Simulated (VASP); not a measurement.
Here is a VASP 6.6.1 calculation.

File INCAR:

```
PREC     = Accurate       # precision mode
ENCUT    = 600            # plane-wave cutoff, eV
EDIFF    = 1E-7           # SCF threshold, eV
ISMEAR   = -1             # smearing method
SIGMA    = 0.05           # smearing width, eV
LREAL    = False          # projectors in reciprocal space
LASPH    = True           # aspherical terms in the spheres
NELM     = 80             # most SCF steps
ALGO     = Normal         # electronic algorithm
ISIF     = 3              # what is computed and relaxed
LWAVE    = False          # write WAVECAR
LCHARG   = False          # write CHGCAR
GGA      = ML             # functional
LUSE_VDW = True         
AGGAC    = 0.0          
ZAB_VDW  = -1.8867      
IBRION   = 2              # ionic algorithm
NSW      = 60             # ionic steps
EDIFFG   = -0.01          # ionic threshold
```

KPOINTS

```
regular mesh
0
Gamma
  7 7 7
```

The input POSCAR:

```
In2Au
1.0
    0.0000000000      3.2510000000      3.2510000000
    3.2510000000      0.0000000000      3.2510000000
    3.2510000000      3.2510000000      0.0000000000
Au In
1 2
Direct
    0.0000000000      0.0000000000      0.0000000000
    0.7500000000      0.7500000000      0.7500000000
    0.2500000000      0.2500000000      0.2500000000
```

Potentials or basis: VASP PAW PBE potentials, release 64 (Au, In_d).

Run with:

```sh
$ cat potpaw_PBE.64/Au/POTCAR potpaw_PBE.64/In_d/POTCAR > POTCAR
$ mpirun -np 1 vasp_std > vasp.out
```

What does it give for the space group after relaxing (to 0.05 Å)?

Fm-3m (No. 225).

Predict the relaxed volume.

29.54 Å³/atom.

Step by step:
| step | energy change (eV) | largest force (eV/Å) | pressure (GPa) | volume (Å³) |
| --- | --- | --- | --- | --- |
| 1 | 0.0000 | 0.0000 | 15.99 | 68.72 |
| 2 | -0.7169 | 0.0000 | -1.34 | 94.06 |
| 3 | -0.7434 | 0.0000 | 0.16 | 88.02 |
| 4 | -0.7436 | 0.0000 | -0.04 | 88.61 |

Caveat: the volume moved by over 15 % at a fixed basis, so the end points are rough; the PAW data sets were made with another functional, which shifts forces and pressure a little; the volume moved by +29 % from the deposited cell, more than functionals usually miss. Zero-point motion and thermal expansion aren't in these numbers.

Time and hardware: the vdW-DF2 cell relaxation behind this (3 atoms in its input) took 6.8 min on one MPI rank of Intel Xeon 6975P-C (Granite Rapids). The host was shared with other jobs, which can slow a run.
